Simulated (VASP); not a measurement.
Wanted: the native input for a VASP 6.6.1 run.

```yaml
Task: single point
Functional: LDA
Potentials_or_basis: VASP PAW LDA potentials, release 64 (Ba_sv, Mg)
Cutoff: 600 eV
k_mesh: 6 × 6 × 6
Occupations: methfessel-paxton, width 0.1 eV
Spin: no spin polarisation
Dipole_correction: no
Further_INCAR_settings: ALGO = Normal; EDIFF = 1e-06; NBANDS = 16
```

The structure of BaMg3 lies in POSCAR:

```
BaMg3
1.0
   -2.7630960000      2.7630960000      3.9311210000
    2.7630960000     -2.7630960000      3.9311210000
    2.7630960000      2.7630960000     -3.9311210000
Ba Mg
1 3
Direct
    0.0000000000      0.0000000000      0.0000000000
    0.5000000000      0.5000000000      0.0000000000
    0.7500000000      0.2500000000      0.5000000000
    0.2500000000      0.7500000000      0.5000000000
```

The input as run:

INCAR

```
SYSTEM = BaMg3
PREC     = Accurate       ! precision mode
ENCUT    = 600            ! plane-wave cutoff, eV
EDIFF    = 1E-6           ! SCF threshold, eV
ISMEAR   = 1              ! smearing method
SIGMA    = 0.1            ! smearing width, eV
LREAL    = .FALSE.        ! projectors in reciprocal space
LASPH    = .TRUE.         ! aspherical terms in the spheres
NELM     = 120            ! most SCF steps
ALGO     = Normal         ! electronic algorithm
ISIF     = 2              ! what is computed and relaxed
LWAVE    = .FALSE.        ! write WAVECAR
LCHARG   = .FALSE.        ! write CHGCAR
GGA      = CA             ! functional
NBANDS   = 16             ! bands
GGA_COMPAT= .FALSE.
```

KPOINTS

```
regular mesh
0
G
  6 6 6
  0 0 0
```

Potentials or basis: VASP PAW LDA potentials, release 64 (Ba_sv, Mg).

The run is started by

```sh
$ cat potpaw_LDA.64/Ba_sv/POTCAR potpaw_LDA.64/Mg/POTCAR > POTCAR
$ mpirun -np 1 vasp_std > vasp.out
```

Results of the run:

```yaml
Pressure: -1.9 GPa
Band_gap_on_the_k_mesh: zero (bands 8 and 9 overlap by 0.33 eV)
```

Caveat: spin-orbit coupling is left out, which moves the levels of the heavy elements.

Run time: 61 s on 1 thread of Intel Xeon 8481C (shared host), peak memory 0.29 GiB.
